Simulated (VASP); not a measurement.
# GeW: the relaxed cell at several levels, part 4 of 4

Aim: relax GeW with several functionals and dispersion schemes, and compare the cells. The cell is invented: it takes the structure of a Materials Project entry for MoWC2 (space group 25 there), with some of its atoms replaced by other elements, volume scaled by an estimate. It may not be a known or stable phase. LASPH is on for some levels and off for others; the table marks which.

VASP 6.6.1, plane waves and PAW; the level of theory is named at each step.

Still holding for the runs below: The k-mesh is coarse for a metal.

So far. Step 7 (Relaxation with SCAN + D3(BJ)): It ends at 15.28 Å³/atom, +12.9 % from the start, with -0.02 GPa left. Step 9 (Relaxation with optB88-vdW): It ends at 16.11 Å³/atom, +19.0 % from the start, with 0.00 GPa left.

### Step 10. Relaxation with RPBE + D3(BJ)

This step: RPBE with D3(BJ); plane waves and PAW (W, Ge_d); invented cell (VASP 6.6.1).

RPBE by itself binds more weakly than PBE and expands cells.

Input file INCAR:

```
SYSTEM = GeW
PREC = Accurate
ENCUT = 520
EDIFF = 1E-06
NELM = 100
ISMEAR = -1
SIGMA = 0.05
LREAL = .FALSE.
ALGO = Normal
GGA = RP
IVDW = 12
LORBIT = 11
LWAVE = .FALSE.
LCHARG = .FALSE.
KPAR = 2
IBRION = 2
NSW = 60
ISIF = 3
EDIFFG = -0.01
```

Input file POSCAR:

```
GeW
1.0
    3.0902380000      0.0000000000      0.0000000000
    0.0000000000      3.1804320000      0.0000000000
    0.0000000000      0.0000000000      5.5111910000
W Ge
2 2
Direct
    0.5000000000      0.5000000000      0.1660300800
    0.5000000000      0.0000000000      0.6671848100
    0.0000000000      0.0000000000      0.9987038200
    0.0000000000      0.5000000000      0.5013832800
```

Input file KPOINTS:

```
Automatic mesh
0
Gamma
6 6 4
0 0 0
```

The projector-augmented-wave data sets are W and Ge_d (PBE family, release 64).

The run is started by

```bash
mpirun -np 2 vasp_std
```

The log of the run:

```text
[... set-up lines as in an earlier step ...]
 entering main loop
       N       E                     dE             d eps       ncg     rms          rms(c)
DAV:   1     0.318740705053E+03    0.31874E+03   -0.19945E+04  2720   0.435E+03
DAV:   2     0.210155164098E+02   -0.29773E+03   -0.29286E+03  2320   0.805E+02
DAV:   3    -0.294497224879E+02   -0.50465E+02   -0.49961E+02  2816   0.192E+02
DAV:   4    -0.313222608135E+02   -0.18725E+01   -0.18620E+01  2864   0.441E+01
[...]
DAV:  12    -0.297477415629E+02   -0.16248E-05   -0.58751E-05  2872   0.127E-01    0.230E-02
DAV:  13    -0.297477387895E+02    0.27734E-05   -0.65369E-06  2824   0.825E-02    0.242E-03
DAV:  14    -0.297477391436E+02   -0.35411E-06   -0.98210E-07  1408   0.122E-02
   1 F= -.45184304E+02 E0= -.45179989E+02  d E =-.451843E+02
[... from here on, the cycles between the ionic steps are left out ...]
   2 F= -.44666645E+02 E0= -.44661834E+02  d E =0.517659E+00
   3 F= -.45730439E+02 E0= -.45726090E+02  d E =-.546135E+00
   4 F= -.46405623E+02 E0= -.46402430E+02  d E =-.675184E+00
   5 F= -.46396431E+02 E0= -.46388237E+02  d E =-.665992E+00
   6 F= -.46465824E+02 E0= -.46461245E+02  d E =-.735386E+00
   7 F= -.46465180E+02 E0= -.46461207E+02  d E =-.734742E+00
   8 F= -.46371702E+02 E0= -.46359130E+02  d E =0.934778E-01
   9 F= -.46483608E+02 E0= -.46478044E+02  d E =-.184276E-01
  10 F= -.46484010E+02 E0= -.46478842E+02  d E =-.188302E-01
  11 F= -.46488175E+02 E0= -.46483994E+02  d E =-.416453E-02
  12 F= -.46489307E+02 E0= -.46484959E+02  d E =-.529615E-02
  13 F= -.46489301E+02 E0= -.46484934E+02  d E =-.529033E-02
  14 F= -.46489518E+02 E0= -.46485140E+02  d E =-.217790E-03
  15 F= -.46489509E+02 E0= -.46485128E+02  d E =-.208563E-03
  16 F= -.46489602E+02 E0= -.46485273E+02  d E =-.929189E-04
  17 F= -.46489629E+02 E0= -.46485289E+02  d E =-.119620E-03
[...]
reached required accuracy - stopping structural energy minimisation
```

Wall time 4.2 min (2 MPI ranks of Intel Xeon Platinum 8375C at 2.90GHz (Ice Lake), shared host); peak memory 0.43 GiB.

OUTCAR, selected parts (step 10):

```text
 Edisp (eV)  -15.59083

 Edisp (eV)  -15.58569

  Total       0.00625     0.00573     0.03461     0.00000     0.00000     0.00000
  in kB       0.18390     0.16876     1.01860     0.00000     0.00000     0.00000
  external pressure =        0.46 kB  Pullay stress =        0.00 kB

 POSITION                                       TOTAL-FORCE (eV/Angst)
 -----------------------------------------------------------------------------------
      1.87594      1.44083      0.84340         0.000000      0.000000      0.005953
      1.87594      0.00000      3.36105         0.000000      0.000000     -0.003938
      0.00000      0.00000      5.03000         0.000000      0.000000      0.007781
      0.00000      1.44083      2.51341         0.000000      0.000000     -0.009796
 -----------------------------------------------------------------------------------
    total drift:                                0.000000      0.000000      0.000561

  FREE ENERGIE OF THE ION-ELECTRON SYSTEM (eV)
  ---------------------------------------------------
  free  energy   TOTEN  =       -46.4896288759 eV

  energy  without entropy=      -46.4809492807  energy(sigma->0) =      -46.48528908

[... 2 parts as in an earlier step ...]

[... 2 further parts left out ...]
[key lines of the parts left out:]
E-fermi :  10.2103
```

It ends at 13.61 Å³/atom, +0.5 % from the start, with 0.05 GPa left.

### Step 11. The cells as a table

This step: relaxed cells at several levels; plane waves and PAW; invented cell (VASP 6.6.1).

This step runs nothing: it gathers the runs above.

Cost is the wall time of each run times its ranks; LASPH differs between rows, which moves results and costs too. Results by level, by row:

```
        level  volume (Å³/atom)  change from the start (%)  cost (core minutes)  LASPH
          PBE             16.02                       18.3                 9.17    off
          LDA             15.32                       13.1                  9.9    off
       PBEsol             15.52                       14.6                 11.5    off
 PBE + D3(BJ)             15.56                       14.9                 7.17    off
SCAN + D3(BJ)             15.28                       12.9                 28.7     on
   optB88-vdW             16.11                         19                 26.1     on
RPBE + D3(BJ)             13.61                        0.5                  8.4    off
```

### Step 12. Outcome

| Property | Result |
| --- | --- |
| volume, PBE | 16.02 Å³/atom |
| volume, LDA | 15.32 Å³/atom |
| volume, PBEsol | 15.52 Å³/atom |
| volume, PBE + D3(BJ) | 15.56 Å³/atom |
| volume, SCAN + D3(BJ) | 15.28 Å³/atom |
| volume, optB88-vdW | 16.11 Å³/atom |
| volume, RPBE + D3(BJ) | 13.61 Å³/atom |

What this shows: For GeW the levels give volumes between 13.61 Å³/atom (RPBE + D3(BJ)) and 16.11 Å³/atom (optB88-vdW), a spread of 18.4 %, while the cost of the finished runs spans a factor of 4.0. The costs hold the number of ionic steps as well as the price of the functional. Pairwise corrections of the D and TS kind ignore the screening in a metal, so they may overbind here. Within 0.02 Å the relaxed cells fall into different space groups: Amm2 and P-6m2. The k-sampling is coarse for a metal, so the Fermi level, pressures and the shape of the cell carry errors. Spin-orbit coupling is left out. LASPH is on for some levels and off for others, so differences between them are not the functional's alone. Not obtained: r2SCAN, because the run hit its time limit. Not obtained: TPSS + D4, because the run hit its time limit. Each is a single relaxation on the plane waves of the start cell, so larger changes of volume carry a basis-set error that was not tested here. Zero-point and thermal expansion are not included. Nothing here tests the cell against competing phases.

[Lines on the potential files, build, host, timing and source positions are cut from VASP's logs without a mark.]

[Logs are printed without paths, hosts, clocks, repeated set-up lines and the standing remarks that a program may print on its own settings, such as how far it seeks lower states.]

[Hosts, paths, dates, database ids (printed as entryN), source tags and the programs' standing remarks are cut or masked in the printed files.]

[A measured line is paired with the nearest computed mode of its activity, which favours agreement.]

[In band tables of VASP the shares of atoms and orbitals are scaled to a sum of 1 inside the atoms' spheres.]
